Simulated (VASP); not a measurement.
Here is a VASP 6.6.1 calculation.

Contents of INCAR:

```
SYSTEM = CaCu15O8
PREC = Accurate
ENCUT = 520
EDIFF = 1E-6
ISMEAR = -1
SIGMA = 0.01
LREAL = Auto
LASPH = .True.
NELM = 100
ALGO = Fast
ISIF = 2
LWAVE = .False.
LCHARG = .False.
GGA = PE
NBANDS = 130
NELECT = 222.0
```

The input KPOINTS:

```
Automatic mesh
0
Gamma
  3 3 3
  0 0 0
```

POSCAR

```
CaCu15O8
1.0
   -4.2600000000      4.2600000000      4.2600000000
    4.2600000000     -4.2600000000      4.2600000000
    4.2600000000      4.2600000000     -4.2600000000
Ca Cu O
1 15 8
Direct
    0.2500000000      0.2500000000      0.2500000000
    0.7500000000      0.7500000000      0.2500000000
    0.7500000000      0.2500000000      0.7500000000
    0.2500000000      0.7500000000      0.7500000000
    0.7725630600      0.5196147787      0.5196147787
    0.2500000000     -0.0075694788      0.5075694788
    0.2500000000      0.5075694788     -0.0075694788
    0.7274369400     -0.0196147787     -0.0196147787
    0.5196147787      0.5196147787      0.7725630600
   -0.0196147787     -0.0196147787      0.7274369400
   -0.0075694788      0.5075694788      0.2500000000
    0.5075694788     -0.0075694788      0.2500000000
    0.5196147787      0.7725630600      0.5196147787
   -0.0075694788      0.2500000000      0.5075694788
   -0.0196147787      0.7274369400     -0.0196147787
    0.5075694788      0.2500000000     -0.0075694788
   -0.0386503541     -0.0386503541     -0.0386503541
    0.4980764910      0.4980764910      0.0062172609
    0.4980764910      0.0062172609      0.4980764910
    0.0062172609      0.4980764910      0.4980764910
    0.5386503541      0.5386503541      0.5386503541
    0.0019235090      0.0019235090      0.4937827391
    0.0019235090      0.4937827391      0.0019235090
    0.4937827391      0.0019235090      0.0019235090
```

Potentials or basis: VASP PAW PBE potentials, release 64 (Ca_sv, Cu, O).

Launch:

```console
$ cat potpaw_PBE.64/Ca_sv/POTCAR potpaw_PBE.64/Cu/POTCAR potpaw_PBE.64/O/POTCAR > POTCAR
$ mpirun -np 1 vasp_std > vasp.out
```

Question: Predict the largest force.

Answer: 0.021 eV/Å.

Question: Estimate the band gap on the k mesh.

Answer: 0.69 eV, direct.

Forces in eV/Å, atoms in the order of the input:
```
Ca   0.000  0.000  0.000
Cu   0.000  0.000  0.000
Cu   0.000  0.000  0.000
Cu   0.000  0.000  0.000
Cu  -0.009  0.004  0.004
Cu   0.000  0.008 -0.008
Cu   0.000 -0.008  0.008
Cu   0.009 -0.004 -0.004
Cu   0.004  0.004 -0.009
Cu  -0.004 -0.004  0.009
Cu   0.008 -0.008  0.000
Cu  -0.008  0.008  0.000
Cu   0.004 -0.009  0.004
Cu   0.008  0.000 -0.008
Cu  -0.004  0.009 -0.004
Cu  -0.008  0.000  0.008
O    0.006  0.006  0.006
O    0.009  0.009 -0.017
O    0.009 -0.017  0.009
O   -0.017  0.009  0.009
O   -0.006 -0.006 -0.006
O   -0.009 -0.009  0.017
O   -0.009  0.017 -0.009
O    0.017 -0.009 -0.009
```

Caveat: the cell carries a net charge on a neutralising background, which shifts energy and pressure; the cell is charged against a uniform background, so pressure and absolute levels hang on convention. PBE gaps usually lie below the measured ones, often by a third to a half.

Time and hardware: the PBE single point behind this (24 atoms in its input) took 15 min of wall time on one MPI rank of AMD EPYC 9R45 (Zen 5). The host was shared with other jobs.
